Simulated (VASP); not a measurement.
# ScIr (Pm-3m) in VASP: a series of runs

ScIr is run at these levels: r2SCAN; tasks: single point.

Everything below comes from runs of VASP 6.6.1. Logs are shortened: lines on timing, memory, paths and dates and some standing lists are left out, and cuts for length are marked.

### Step 1. The cell of the first run

Symmetry: Pm-3m, No. 221, cubic system. The conventional cell has a = 3.192 Å, b = 3.192 Å, c = 3.192 Å, α = 90.00°, β = 90.00°, γ = 90.00°. Sc (site symmetry m-3m) has 8 Ir at 2.76 Å and 6 Sc at 3.19 Å within 3.6 Å. Within 3.6 Å of Ir (site symmetry m-3m) lie 8 Sc at 2.76 Å and 6 Ir at 3.19 Å.

### Step 2. Single point, r2SCAN

Input file POSCAR:

```
ScIr
1.0
    3.1920212000      0.0000000000      0.0000000000
    0.0000000000      3.1920212000      0.0000000000
    0.0000000000      0.0000000000      3.1920212000
Sc Ir
1 1
Direct
    0.5000000000      0.5000000000      0.5000000000
    0.0000000000      0.0000000000      0.0000000000
```

Input file INCAR.step1:

```
PREC = Accurate ; ENCUT = 620
ISMEAR = -1 ; SIGMA = 0.1
LREAL = F ; LASPH = T
NELM = 120 ; NBANDS = 21
GGA = PE ; ALGO = Normal
EDIFF = 1E-5 ; LWAVE = T
LCHARG = F ; GGA_COMPAT = F
```

Input file INCAR.step2:

```
PREC = Accurate ; ENCUT = 620
EDIFF = 1E-6 ; ISMEAR = -1
SIGMA = 0.1 ; LREAL = F
LASPH = T ; NELM = 120
ALGO = Normal ; ISIF = 2
LWAVE = F ; LCHARG = T
METAGGA = R2SCAN ; LMIXTAU = T
LELF = T ; LVHAR = T
NBANDS = 21 ; ISTART = 1
GGA_COMPAT = F
```

Input file KPOINTS:

```
regular mesh
0
Gamma
  10 10 10
```

Potentials or basis: VASP PAW PBE potentials, release 64 (Sc_sv, Ir_sv_GW).

Started as:

```console
> cat potpaw_PBE.64/Sc_sv/POTCAR potpaw_PBE.64/Ir_sv_GW/POTCAR > POTCAR
> cp INCAR.step1 INCAR
> mpirun -np 1 vasp_std > vasp.out
> cp INCAR.step2 INCAR
> mpirun -np 1 vasp_std > vasp.out
```

OUTCAR:

```text
PREC = Accurate
   ENCUT = 620
   EDIFF = 1E-6
   ISMEAR = -1
   LREAL = F
   LASPH = T
   NELM = 120
   ISIF = 2
   METAGGA = R2SCAN
   ISTART = 1

 ion  position               nearest neighbor table
   1  0.500  0.500  0.500-   2 2.76   2 2.76   2 2.76   2 2.76   2 2.76   2 2.76   2 2.76   2 2.76

   2  0.000  0.000  0.000-   1 2.76   1 2.76   1 2.76   1 2.76   1 2.76   1 2.76   1 2.76   1 2.76

  LATTYP: Found a simple cubic cell.
 ALAT       =     3.1920212000

  Lattice vectors:

 A1 = (   3.1920212000,   0.0000000000,   0.0000000000)
 A2 = (   0.0000000000,   3.1920212000,   0.0000000000)
 A3 = (   0.0000000000,   0.0000000000,   3.1920212000)

Analysis of symmetry for initial positions (statically):
=====================================================================
 Subroutine PRICEL returns:
 Original cell was already a primitive cell.

 Routine SETGRP: Setting up the symmetry group for a
 simple cubic supercell.

 Subroutine GETGRP returns: Found 48 space group operations
 (whereof 48 operations were pure point group operations)
 out of a pool of 48 trial point group operations.

The static configuration has the point symmetry O_h .

Analysis of symmetry for dynamics (positions and initial velocities):
=====================================================================
 Subroutine PRICEL returns:
 Original cell was already a primitive cell.

 Routine SETGRP: Setting up the symmetry group for a
 simple cubic supercell.

 Subroutine GETGRP returns: Found 48 space group operations
 (whereof 48 operations were pure point group operations)
 out of a pool of 48 trial point group operations.

The dynamic configuration has the point symmetry O_h .

 Subroutine INISYM returns: Found 48 space group operations
 (whereof 48 operations are pure point group operations),
 and found     1 'primitive' translations

----------------------------------------------------------------------------------------

                                     Primitive cell

  volume of cell :      32.5235

  direct lattice vectors                    reciprocal lattice vectors
     3.192021200  0.000000000  0.000000000     0.313281127  0.000000000  0.000000000
     0.000000000  3.192021200  0.000000000     0.000000000  0.313281127  0.000000000
     0.000000000  0.000000000  3.192021200     0.000000000  0.000000000  0.313281127

  length of vectors
     3.192021200  3.192021200  3.192021200     0.313281127  0.313281127  0.313281127

  position of ions in fractional coordinates (direct lattice)
     0.500000000  0.500000000  0.500000000
     0.000000000  0.000000000  0.000000000

  ion indices of the primitive-cell ions
   primitive index   ion index
                 1           1
                 2           2

----------------------------------------------------------------------------------------

 KPOINTS: regular mesh

Automatic generation of k-mesh.
 Grid dimensions read from file:
 generate k-points for:   10   10   10

 Generating k-lattice:

  Cartesian coordinates                     Fractional coordinates (reciprocal lattice)
     0.031328113  0.000000000  0.000000000     0.100000000  0.000000000  0.000000000
     0.000000000  0.031328113  0.000000000     0.000000000  0.100000000  0.000000000
     0.000000000  0.000000000  0.031328113     0.000000000  0.000000000  0.100000000

  Length of vectors
     0.031328113  0.031328113  0.031328113

  Shift w.r.t. Gamma in fractional coordinates (k-lattice)
     0.000000000  0.000000000  0.000000000

 Subroutine IBZKPT returns following result:
 ===========================================

 Found     56 irreducible k-points:

 Following reciprocal coordinates:
            Coordinates               Weight
  0.000000  0.000000  0.000000      1.000000
  0.100000  0.000000  0.000000      6.000000
  0.200000  0.000000  0.000000      6.000000
  0.300000  0.000000  0.000000      6.000000
  0.400000  0.000000  0.000000      6.000000
  0.500000  0.000000  0.000000      3.000000
[... 16 lines left out ...]
  0.200000  0.100000  0.100000     24.000000
  0.300000  0.100000  0.100000     24.000000
 [... further k-points ...]
   k-points           NKPTS =     56   k-points in BZ     NKDIM =     56   number of bands    NBANDS=     21
   number of dos      NEDOS =    301   number of ions     NIONS =      2
   total plane-waves  NPLWV =  21952
   dimension x,y,z NGX =    28 NGY =   28 NGZ =   28
   dimension x,y,z NGXF=    56 NGYF=   56 NGZF=   56
   ions per type =               1   1
   NGX,Y,Z   is equivalent  to a cutoff of  14.58, 14.58, 14.58 a.u.
   NGXF,Y,Z  is equivalent  to a cutoff of  29.17, 29.17, 29.17 a.u.
 SYSTEM =  unknown system
   PREC   = accura    normal or accurate (medium, high low for compatibility)
   ISTART =      1    job   : 0-new  1-cont  2-samecut
   ICHARG =      0    charge: 1-file 2-atom 10-const
   ISPIN  =      1    spin polarized calculation?
   LNONCOLLINEAR =      F non collinear calculations
   LSORBIT =      F    spin-orbit coupling
   LASPH  =      T    aspherical Exc in radial PAW
   ENCUT  =  620.0 eV  45.57 Ry    6.75 a.u.   6.48  6.48  6.48*2*pi/ulx,y,z
   NELM   =    120;   NELMIN=  2; NELMDL=  0     # of ELM steps
   EDIFF  = 0.1E-05   stopping-criterion for ELM
   LREAL  =      F    real-space projection
[... 7 lines left out ...]
   TEBEG  =    0.0;   TEEND  =   0.0 temperature during run
   PSTRESS=    0.0 pullay stress
   NELECT =      28.0000    total number of electrons
   NUPDOWN=      -1.0000    fix difference up-down
   EMIN   =  10.00;   EMAX   =-10.00  energy-range for DOS
   EFERMI =   0.00;   METHOD = LEGACY
   ISMEAR =    -1;   SIGMA  =   0.10  broadening in eV -4-tet -1-fermi 0-gaus
   EFERMI_NEDOS =   21; number of points for ismear=-14 and -15
   IALGO  =     38    algorithm
   IMIX   =      4    mixing-type and parameters
     AMIX     =   0.40;   BMIX     =  1.00
     AMIX_MAG =   1.60;   BMIX_MAG =  1.00
  volume/ion in A,a.u.               =      16.26       109.74
  Fermi-wavevector in a.u.,A,eV,Ry     =   1.557382  2.943025 33.000085  2.425438
  Thomas-Fermi vector in A             =   2.661040
   LORBIT       =      0    0 simple, 1 ext, 2 COOP (PROOUT), +10 PAW based schemes
   METAGGA = R2SCAN    functional components
   LHFCALC =     F    Hartree Fock is set to
   AEXX    =    0.0000 exact exchange contribution
   IVDW    =     0    specifies the selected vdW correction
   LEPSILON=     F    determine dielectric tensor
   LRPA    =     F    only Hartree local field effects (RPA)
 non-spin polarized calculation
  energy-cutoff  :      620.00
  volume of cell :       32.52
 maximum number of plane-waves:      1157
 NGX is ok and might be reduce to    28
   NGX = 13   NGY = 13   NGZ = 13

 number of electron      28.0000000 magnetization

 Free energy of the ion-electron system (eV)
  ---------------------------------------------------
  ext. energy  EPLUGINS =         0.00000000
  ---------------------------------------------------
  free energy    TOTEN  =       -66.48385267 eV

  energy without entropy =      -66.45899654  energy(sigma->0) =      -66.47142460

 E-fermi :   8.5623     XC(G=0): -13.6911

 val. band max:        8.4709279966   @ k =   0.5000   0.5000   0.2000
 cond. band min:       8.6262327253   @ k =   0.5000   0.4000   0.4000
 fundamental gap:      0.1553047287
 Fermi energy:         8.5622705419

 k-point     1 :       0.0000    0.0000    0.0000
  band No.  band energies     occupation
      1     -85.6986      2.00000
      2     -42.7332      2.00000
      3     -41.9181      2.00000
      4     -41.9181      2.00000
      5     -41.9181      2.00000
      6     -20.2945      2.00000
[... 13 lines left out ...]
     20      17.1820      0.00000
     21      17.1820      0.00000

 k-point     2 :       0.1000    0.0000    0.0000
  band No.  band energies     occupation
      1     -85.6986      2.00000
      2     -42.7380      2.00000
      3     -41.9177      2.00000
      4     -41.9175      2.00000
      5     -41.9175      2.00000
      6     -20.3268      2.00000
[... 13 lines left out ...]
     20      16.4530      0.00000
     21      17.9119      0.00000

 k-point     3 :       0.2000    0.0000    0.0000
  band No.  band energies     occupation
      1     -85.6979      2.00000
      2     -42.7506      2.00000
      3     -41.9165      2.00000
      4     -41.9156      2.00000
      5     -41.9156      2.00000
      6     -20.4105      2.00000
[... 13 lines left out ...]
     20      14.9829      0.00000
     21      19.5333      0.00000

 k-point     4 :       0.3000    0.0000    0.0000
  band No.  band energies     occupation
      1     -85.6971      2.00000
      2     -42.7667      2.00000
      3     -41.9145      2.00000
      4     -41.9132      2.00000
      5     -41.9132      2.00000
      6     -20.5123      2.00000
[... 13 lines left out ...]
     20      13.9138      0.00000
     21      21.4963      0.00000

 k-point     5 :       0.4000    0.0000    0.0000
  band No.  band energies     occupation
      1     -85.6967      2.00000
      2     -42.7800      2.00000
      3     -41.9125      2.00000
      4     -41.9113      2.00000
      5     -41.9113      2.00000
      6     -20.5933      2.00000
[... 13 lines left out ...]
     20      13.7169      0.00000
     21      23.4788      0.00000
[... 382 lines left out ...]
     20      13.4203      0.00000
     21      16.9777      0.00000

 k-point    22 :       0.1000    0.1000    0.1000
  band No.  band energies     occupation
      1     -85.6978      2.00000
      2     -42.7432      2.00000
      3     -41.9245      2.00000
      4     -41.9245      2.00000
      5     -41.9044      2.00000
      6     -20.3340      2.00000
[... 13 lines left out ...]
     20      17.5927      0.00000
     21      17.5927      0.00000

 k-point    23 :       0.2000    0.1000    0.1000
  band No.  band energies     occupation
      1     -85.6973      2.00000
      2     -42.7490      2.00000
      3     -41.9327      2.00000
      4     -41.9226      2.00000
      5     -41.9010      2.00000
      6     -20.4055      2.00000
[... 13 lines left out ...]
     20      16.0530      0.00000
     21      18.7817      0.00000

 k-point    24 :       0.3000    0.1000    0.1000
  band No.  band energies     occupation
      1     -85.6966      2.00000
      2     -42.7569      2.00000
      3     -41.9352      2.00000
      4     -41.9202      2.00000
      5     -41.9033      2.00000
      6     -20.5024      2.00000
[... 13 lines left out ...]
     20      14.6228      0.00000
     21      20.1073      0.00000

 [... further k-points ...]
[... 5 lines left out ...]
  --------------------------------------------------------------------------------------
  -------------------------------------------------------------------------------------
  Total        0.8387103      0.8387103      0.8387103      0.0000000     -0.0000000      0.0000000
  in kB       41.3166672     41.3166672     41.3166672      0.0000000     -0.0000000      0.0000000
  external PRESSURE =      41.3166672 kB  Pullay stress =       0.0000000 kB

 VOLUME and BASIS-vectors are now :
 -----------------------------------------------------------------------------
  energy-cutoff  :      620.00
  volume of cell :       32.52
      direct lattice vectors                 reciprocal lattice vectors
     3.192021200  0.000000000  0.000000000     0.313281127  0.000000000  0.000000000
     0.000000000  3.192021200  0.000000000     0.000000000  0.313281127  0.000000000
     0.000000000  0.000000000  3.192021200     0.000000000  0.000000000  0.313281127

 POSITION                                       TOTAL-FORCE (eV/Angst)
 -----------------------------------------------------------------------------------
      1.59601      1.59601      1.59601         0.000000      0.000000      0.000000
      0.00000      0.00000      0.00000         0.000000      0.000000      0.000000
 -----------------------------------------------------------------------------------
    total drift:                                0.000000      0.000000      0.000000

  FREE ENERGIE OF THE ION-ELECTRON SYSTEM (eV)
  ---------------------------------------------------
  free  energy   TOTEN  =       -66.4838526654 eV

  energy  without entropy=      -66.4589965397  energy(sigma->0) =      -66.47142460
```

Wall time 2.1 min (1 thread of AMD EPYC 9R45 (Zen 5), shared host); peak memory 0.18 GiB.

Results:

```
Free energy            : -66.4839 eV
Pressure               : 4.1 GPa
Band gap on the k mesh : zero (bands 14 and 15 overlap by 0.61 eV)
```

Levels at points of the mesh, in eV from the Fermi level:
```tsv
k point	band 12	band 13	band 14	band 15	band 16	band 17
(0.00, 0.00, 0.00)	-2.07	-2.07	-2.07	2.55	2.55	4.63
(0.50, 0.00, 0.00)	-2.57	-2.57	-1.48	0.32	0.50	1.81
(0.50, 0.50, 0.00)	-3.52	-0.23	0.41	0.77	0.77	3.07
(0.50, 0.50, 0.50)	-1.18	-1.18	-1.18	-0.14	-0.14	4.77
```

Caveat: the cell stands under pressure; the PAW data sets were made with another functional, which shifts forces and pressure a little; spin-orbit coupling is left out, which moves the levels of the heavy elements.

### Step 3. Single point, r2SCAN

This run uses another cell than the first one, of 17.26 Å³/atom.

Input file POSCAR:

```
ScIr
1.0
    3.2558784900      0.0000000000      0.0000000000
    0.0000000000      3.2558784900      0.0000000000
    0.0000000000      0.0000000000      3.2558784900
Sc Ir
1 1
Direct
    0.5000000000      0.5000000000      0.5000000000
    0.0000000000      0.0000000000      0.0000000000
```

Input file INCAR.step1:

```
ALGO = Normal
EDIFF = 1E-5
ENCUT = 620
GGA = PE
GGA_COMPAT = False
ISMEAR = -1
LASPH = True
LCHARG = False
LREAL = False
LWAVE = True
NBANDS = 21
NELM = 120
PREC = Accurate
SIGMA = 0.1
```

Input file INCAR.step2:

```
ALGO = Normal
EDIFF = 1E-6
ENCUT = 620
GGA_COMPAT = False
ISIF = 2
ISMEAR = -1
ISTART = 1
LASPH = True
LCHARG = False
LMIXTAU = True
LREAL = False
LWAVE = False
METAGGA = R2SCAN
NBANDS = 21
NELM = 120
PREC = Accurate
SIGMA = 0.1
```

Input file KPOINTS:

```
k-points
0
Gamma
  10 10 10
```

Potentials or basis: VASP PAW PBE potentials, release 64 (Sc_sv, Ir_sv_GW).

Started as:

```console
> cat potpaw_PBE.64/Sc_sv/POTCAR potpaw_PBE.64/Ir_sv_GW/POTCAR > POTCAR
> cp INCAR.step1 INCAR
> mpirun -np 1 vasp_std > vasp.out
> cp INCAR.step2 INCAR
> mpirun -np 1 vasp_std > vasp.out
```

OUTCAR:

```text
EDIFF = 1E-6
   ENCUT = 620
   ISIF = 2
   ISMEAR = -1
   ISTART = 1
   LASPH = True
   LREAL = False
   METAGGA = R2SCAN
   NELM = 120
   PREC = Accurate

 ion  position               nearest neighbor table
   1  0.500  0.500  0.500-   2 2.82   2 2.82   2 2.82   2 2.82   2 2.82   2 2.82   2 2.82   2 2.82

   2  0.000  0.000  0.000-   1 2.82   1 2.82   1 2.82   1 2.82   1 2.82   1 2.82   1 2.82   1 2.82

  LATTYP: Found a simple cubic cell.
 ALAT       =     3.2558784900

  Lattice vectors:

[... 189 lines left out ...]
      3     -42.5000      2.00000
      4     -42.5000      2.00000
      5     -42.5000      2.00000
      6     -21.1670      2.00000
[... 565 lines left out ...]
     20      13.5277      0.00000
     21      18.7488      0.00000

 [... further k-points ...]
[... 5 lines left out ...]
  --------------------------------------------------------------------------------------
  -------------------------------------------------------------------------------------
  Total       -1.3421392     -1.3421392     -1.3421392      0.0000000      0.0000000     -0.0000000
  in kB      -62.3022301    -62.3022301    -62.3022301      0.0000000      0.0000000     -0.0000000
  external PRESSURE =     -62.3022301 kB  Pullay stress =       0.0000000 kB

 VOLUME and BASIS-vectors are now :
 -----------------------------------------------------------------------------
  energy-cutoff  :      620.00
  volume of cell :       34.51
      direct lattice vectors                 reciprocal lattice vectors
     3.255878490  0.000000000  0.000000000     0.307136769  0.000000000  0.000000000
     0.000000000  3.255878490  0.000000000     0.000000000  0.307136769  0.000000000
     0.000000000  0.000000000  3.255878490     0.000000000  0.000000000  0.307136769

 POSITION                                       TOTAL-FORCE (eV/Angst)
 -----------------------------------------------------------------------------------
      1.62794      1.62794      1.62794         0.000000      0.000000      0.000000
      0.00000      0.00000      0.00000         0.000000      0.000000      0.000000
 -----------------------------------------------------------------------------------
    total drift:                               -0.000000      0.000000      0.000000

  FREE ENERGIE OF THE ION-ELECTRON SYSTEM (eV)
  ---------------------------------------------------
  free  energy   TOTEN  =       -66.4716601467 eV

  energy  without entropy=      -66.4440965556  energy(sigma->0) =      -66.45787835
```

OSZICAR.step1:

```text
N       E                     dE             d eps       ncg     rms          rms(c)
DAV:   1     0.420903867234E+03    0.42090E+03   -0.17296E+04  2448   0.175E+03
DAV:   2     0.154142627499E+02   -0.40549E+03   -0.39433E+03  2501   0.540E+02
DAV:   3    -0.183202341583E+02   -0.33734E+02   -0.30536E+02  3613   0.156E+02
DAV:   4    -0.196250406436E+02   -0.13048E+01   -0.12968E+01  3053   0.297E+01
DAV:   5    -0.196438991451E+02   -0.18859E-01   -0.18851E-01  3072   0.351E+00    0.709E+01
DAV:   6    -0.182775975197E+02    0.13663E+01   -0.12675E+01  2872   0.181E+01    0.406E+01
DAV:   7    -0.188934581182E+02   -0.61586E+00   -0.13008E+01  3161   0.265E+01    0.182E+01
DAV:   8    -0.177123855528E+02    0.11811E+01   -0.77132E+00  3195   0.200E+01    0.544E+00
DAV:   9    -0.176724746422E+02    0.39911E-01   -0.30463E-01  3546   0.457E+00    0.889E-01
DAV:  10    -0.176730167728E+02   -0.54213E-03   -0.10885E-02  2573   0.694E-01    0.596E-01
DAV:  11    -0.176725767821E+02    0.43999E-03   -0.48788E-03  3178   0.644E-01    0.849E-02
DAV:  12    -0.176724627694E+02    0.11401E-03   -0.32813E-04  3133   0.205E-01    0.224E-02
DAV:  13    -0.176724554306E+02    0.73388E-05   -0.23646E-05  2638   0.596E-02
   1 F= -.17672455E+02 E0= -.17657186E+02  d E =-.305389E-01
```

Run time: 99 s. Hardware: 1 thread of Intel Xeon 6975P-C (Granite Rapids), shared host; peak memory 0.22 GiB.

Results:

| Item | Value |
| --- | --- |
| Free energy | -66.4717 eV |
| Pressure | -6.2 GPa |
| Band gap on the k mesh | zero (bands 14 and 15 overlap by 0.56 eV) |

Levels at points of the mesh, in eV from the Fermi level:
```csv
k point,band 11,band 12,band 13,band 14,band 15,band 16,band 17,band 18
"(0.00, 0.00, 0.00)",-4.80,-1.89,-1.89,-1.89,2.49,2.49,4.39,4.39
"(0.50, 0.00, 0.00)",-3.00,-2.37,-2.37,-1.36,0.43,0.49,1.83,1.83
"(0.50, 0.50, 0.00)",-3.21,-3.21,-0.20,0.39,0.71,0.71,2.96,4.46
"(0.50, 0.50, 0.50)",-3.75,-1.00,-1.00,-1.00,-0.12,-0.12,4.40,4.54
```

Caveat: the cell stands under tension; the PAW data sets were made with another functional, which shifts forces and pressure a little; spin-orbit coupling is left out, which moves the levels of the heavy elements.

The gap in the log of VASP goes by the Fermi energy; the results here count the filled bands.